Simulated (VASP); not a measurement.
# ZrS2: how numerical settings change the zone-centre modes, part 3 of 3

Aim: test the modes of ZrS2 against the numerical settings. The starting structure is a computed structure from the Materials Project.

VASP 6.6.1.

Results so far: reference A2u 326.7 cm⁻¹; a 5×5×3 mesh A2u 326.8 cm⁻¹; a cutoff of 260 eV A2u 326.3 cm⁻¹.

### 5. Modes with a 12×12×8 mesh

Level of this step: LDA; plane waves and PAW (Zr_sv, S) (VASP).

Against step 2 the input has a 12×12×8 mesh.

INCAR

```
SYSTEM = ZrS2
PREC = Accurate
ENCUT = 450
EDIFF = 1E-08
NELM = 100
ISMEAR = 0
SIGMA = 0.03
LREAL = .FALSE.
ALGO = Normal
GGA = CA
NBANDS = 18
LORBIT = 11
LWAVE = .FALSE.
LCHARG = .FALSE.
KPAR = 2
IBRION = 8
LEPSILON = .TRUE.
ISIF = 2
```

POSCAR

```
ZrS2
1.0
    3.5954420484      0.0000000000      0.0000000000
   -1.7977210242      3.1137441517      0.0000000000
    0.0000000000      0.0000000000      5.6479013631
Zr S
1 2
Direct
    0.0000000000      0.0000000000      0.0000000000
    0.3333333333      0.6666666667      0.2572710924
    0.6666666667      0.3333333333      0.7427289076
```

KPOINTS

```
Automatic mesh
0
Gamma
12 12 8
0 0 0
```

PAW data sets: Zr_sv and S (LDA family, release 64).

Run with:

```
$ mpirun -np 2 vasp_std
```

Output:

```text
[... set-up lines as in an earlier step ...]
 entering main loop
       N       E                     dE             d eps       ncg     rms          rms(c)
DAV:   1     0.151042996643E+03    0.15104E+03   -0.11230E+04  4716   0.111E+03
DAV:   2    -0.167762491470E+02   -0.16782E+03   -0.16432E+03  6068   0.277E+02
DAV:   3    -0.251499243386E+02   -0.83737E+01   -0.83382E+01  7896   0.566E+01
DAV:   4    -0.253287958141E+02   -0.17887E+00   -0.17874E+00  6622   0.731E+00
[...]
DAV:  13    -0.233979948799E+02    0.13997E-05   -0.60677E-06  5318   0.140E-02    0.739E-03
DAV:  14    -0.233979948869E+02   -0.69374E-08   -0.26958E-07  6992   0.292E-03    0.214E-03
DAV:  15    -0.233979948834E+02    0.35150E-08   -0.27134E-08  4888   0.101E-03
   1 F= -.23397995E+02 E0= -.23397995E+02  d E =-.419463E-18
 Linear response reoptimize wavefunctions to high precision
DAV:   1    -0.233979948844E+02   -0.10559E-08   -0.78882E-09  5868   0.524E-04
DAV:   2    -0.233979948844E+02   -0.72760E-11   -0.10267E-10  3044   0.703E-05
 Linear response G [H, r] |phi>, progress :
  Direction:   1
[...]
RMM:  20    -0.103596789249E+00    0.76163E-08    0.45624E-09 45383   0.844E-05    0.187E-07
 first order change of Fermi-energy   0.71567E-03
 force on displaced ion       2 direction 1 :  -4.778   0.000   0.000
 Born effective charge ion    2 direction 1 :  -3.556   0.000  -0.000
 Linear response progress:
  Degree of freedom:   4/  4
       N       E                     dE             d eps       ncg     rms          rms(c)
RMM:   1    -0.136438942179E+00   -0.13644E+00   -0.12108E-01 11963   0.176E+00
RMM:   2    -0.122081298305E+00    0.14358E-01   -0.10464E-02  9035   0.517E-01    0.242E-01
RMM:   3    -0.122386834919E+00   -0.30554E-03   -0.11477E-03  9344   0.177E-01    0.141E-01
RMM:   4    -0.122658548261E+00   -0.27171E-03   -0.29089E-04 10060   0.697E-02    0.614E-02
[...]
RMM:  14    -0.122780434896E+00   -0.23410E-07   -0.37887E-07 11445   0.126E-04    0.951E-06
RMM:  15    -0.122780501405E+00   -0.66509E-07   -0.11976E-07 11694   0.105E-04    0.279E-06
RMM:  16    -0.122780506606E+00   -0.52012E-08   -0.93208E-08 11672   0.903E-05    0.205E-06
 first order change of Fermi-energy   0.19273E+00
 force on displaced ion       2 direction 3 :   0.000  -0.000  -9.769
 Born effective charge ion    2 direction 3 :   0.000   0.000  -1.122
 Born effective charges drift removed
 Linear response finished
```

Wall time 31 min (2 MPI ranks of AMD EPYC 9R45, shared host); peak memory 2.2 GiB; 62 min of CPU time.

Parts of OUTCAR (step 5):

```text
  Total       -0.0041118     -0.0041118      0.0044793      0.0000000     -0.0000000      0.0000000
  in kB       -0.1041883     -0.1041883      0.1135008      0.0000000     -0.0000000      0.0000000
  external PRESSURE =      -0.0316253 kB  Pullay stress =       0.0000000 kB

 POSITION                                       TOTAL-FORCE (eV/Angst)
 -----------------------------------------------------------------------------------
      0.00000      0.00000      0.00000         0.000000      0.000000      0.000000
     -0.00000      2.07583      1.45304        -0.000000      0.000000      0.001153
      1.79772      1.03791      4.19486         0.000000     -0.000000     -0.001153
 -----------------------------------------------------------------------------------
    total drift:                               -0.000000      0.000000      0.000000

 MACROSCOPIC STATIC DIELECTRIC TENSOR (including local field effects in DFT)
 ------------------------------------------------------
          13.422082    -0.000000     0.000000
           0.000000    13.422082    -0.000000
           0.000000     0.000000     7.545007
 ------------------------------------------------------

 MACROSCOPIC STATIC DIELECTRIC TENSOR IONIC CONTRIBUTION
 ------------------------------------------------------
          37.349431    -0.000000     0.000000
          -0.000000    37.349431    -0.000000
           0.000000    -0.000000     0.969374
 ------------------------------------------------------

[... 1 part as in an earlier step ...]

[... 1 further part left out ...]
```

With a 12×12×8 mesh the modes are A2u 326.7, A1g 321.0, Eg 255.0, Eu 166.3 cm⁻¹; the largest shift is +0.5 cm⁻¹, in Eu, from the reference.

### 6. Modes with finite displacements

Against step 2 the input has IBRION = 6, NFREE = 2, POTIM = 0.015 and no LEPSILON (also changed: NSW).

INCAR: that of step 5 with these lines changed.

```diff
@@ -15,4 +15,6 @@
 KPAR = 2
-IBRION = 8
-LEPSILON = .TRUE.
+IBRION = 6
+NFREE = 2
+POTIM = 0.015
+NSW = 1
 ISIF = 2
```

POSCAR is that of step 5.

KPOINTS

```
Automatic mesh
0
Gamma
10 10 6
0 0 0
```

Run with:

```
$ mpirun -np 2 vasp_std
```

Output:

```text
[... set-up lines as in an earlier step ...]
 entering main loop
       N       E                     dE             d eps       ncg     rms          rms(c)
[... 15 cycles as in an earlier step ...]
   1 F= -.23397580E+02 E0= -.23397580E+02  d E =-.181893E-18
[... from here on, the cycles between the ionic steps are left out ...]
   2 F= -.23397158E+02 E0= -.23397158E+02  d E =-.120957E-18
   3 F= -.23397158E+02 E0= -.23397158E+02  d E =-.120442E-18
   4 F= -.23395918E+02 E0= -.23395918E+02  d E =-.255628E-18
   5 F= -.23395918E+02 E0= -.23395918E+02  d E =-.252925E-18
   6 F= -.23397043E+02 E0= -.23397043E+02  d E =-.114506E-19
   7 F= -.23397043E+02 E0= -.23397043E+02  d E =-.115191E-19
   8 F= -.23396490E+02 E0= -.23396490E+02  d E =-.145230E-14
   9 F= -.23396473E+02 E0= -.23396473E+02  d E =-.142811E-22
 Finite differences progress:
  Degree of freedom:   4/  4
  Displacement:        2/  2
  Total:               8/  8
```

Wall time 4.3 min (2 MPI ranks); peak memory 0.97 GiB; 8.4 min of CPU time.

Parts of OUTCAR (step 6):

```text
  Total        0.1562719      0.1562719      0.2346986      0.0000000      0.0000000     -0.0000000
  in kB        3.9597618      3.9597618      5.9470104      0.0000000      0.0000000     -0.0000000
  external PRESSURE =       4.6221780 kB  Pullay stress =       0.0000000 kB

 POSITION                                       TOTAL-FORCE (eV/Angst)
 -----------------------------------------------------------------------------------
      0.00000      0.00000      0.00000         0.000000     -0.000000     -0.111340
     -0.00000      2.07583      1.43804         0.000000      0.000000      0.147648
      1.79772      1.03791      4.19486        -0.000000      0.000000     -0.036308
 -----------------------------------------------------------------------------------
    total drift:                                0.000000      0.000000     -0.000134

  FREE ENERGIE OF THE ION-ELECTRON SYSTEM (eV)
  ---------------------------------------------------
  free  energy   TOTEN  =       -23.3964725519 eV

  energy  without entropy=      -23.3964725519  energy(sigma->0) =      -23.39647255

[... 2 parts as in an earlier step ...]

[... 1 further part left out ...]
[key lines of the parts left out:]
E-fermi :   5.7167
```

The last energy, forces and stress in OUTCAR belong to the last displaced cell, not to that of POSCAR.

With finite displacements the modes are A2u 326.6, A1g 321.1, Eg 255.0, Eu 164.6 cm⁻¹; the largest shift is -1.2 cm⁻¹, in Eu, from the reference.

### 7. The runs compared

| run | A2u | A1g | Eg | Eu | method | core minutes |
| --- | --- | --- | --- | --- | --- | --- |
| reference | 326.7 | 321.0 | 255.0 | 165.8 | perturbation theory | 30.7 |
| a 5×5×3 mesh | 326.8 | 321.6 | 254.6 | 135.6 | perturbation theory | 5.53 |
| a cutoff of 260 eV | 326.3 | 320.7 | 254.4 | 164.8 | perturbation theory | 12.7 |
| a 12×12×8 mesh | 326.7 | 321.0 | 255.0 | 166.3 | perturbation theory | 62.8 |
| finite displacements | 326.6 | 321.1 | 255.0 | 164.6 | finite displacements | 8.64 |

Modes are in cm⁻¹, degenerate ones as one, matched between runs by symmetry and order. A number in brackets counts the listed modes of one symmetry from the lowest. The symmetry labels come from an automatic analysis and can be wrong where levels nearly coincide. Core minutes are wall time times ranks of the run shown, on a shared host.

### 8. What came out

```json
{
 "A2u, reference": "326.7 cm⁻¹",
 "Eu, reference": "165.8 cm⁻¹",
 "A2u, a 5×5×3 mesh": "326.8 cm⁻¹",
 "Eu, a 5×5×3 mesh": "135.6 cm⁻¹",
 "A2u, a cutoff of 260 eV": "326.3 cm⁻¹",
 "Eu, a cutoff of 260 eV": "164.8 cm⁻¹",
 "A2u, a 12×12×8 mesh": "326.7 cm⁻¹",
 "Eu, a 12×12×8 mesh": "166.3 cm⁻¹",
 "A2u, finite displacements": "326.6 cm⁻¹",
 "Eu, finite displacements": "164.6 cm⁻¹"
}
```

In words: The largest change comes with a 5×5×3 mesh: -30.2 cm⁻¹ in Eu. On finer settings the modes change by up to +0.5 cm⁻¹ in Eu with a 12×12×8 mesh. Other changes move the modes by more: -30.2 cm⁻¹ in Eu with a 5×5×3 mesh, -1.0 cm⁻¹ in Eu with a cutoff of 260 eV and -1.2 cm⁻¹ in Eu with finite displacements. The dielectric constants and Born charges in the logs aren't compared here; at a small gap they can be far off, and in a run without a gap they mean nothing. The frequencies are harmonic, and the splitting of polar modes by their long-range field is left out. Further runs on this material are not shown.

[Lines on the potential files, build, host, timing and source positions are cut from VASP's logs without a mark.]

[Logs are printed without paths, hosts, clocks, repeated set-up lines and the standing remarks that a program may print on its own settings, such as how far it seeks lower states.]

[Hosts, paths, dates, database ids (printed as entryN), source tags and the programs' standing remarks are cut or masked in the printed files.]
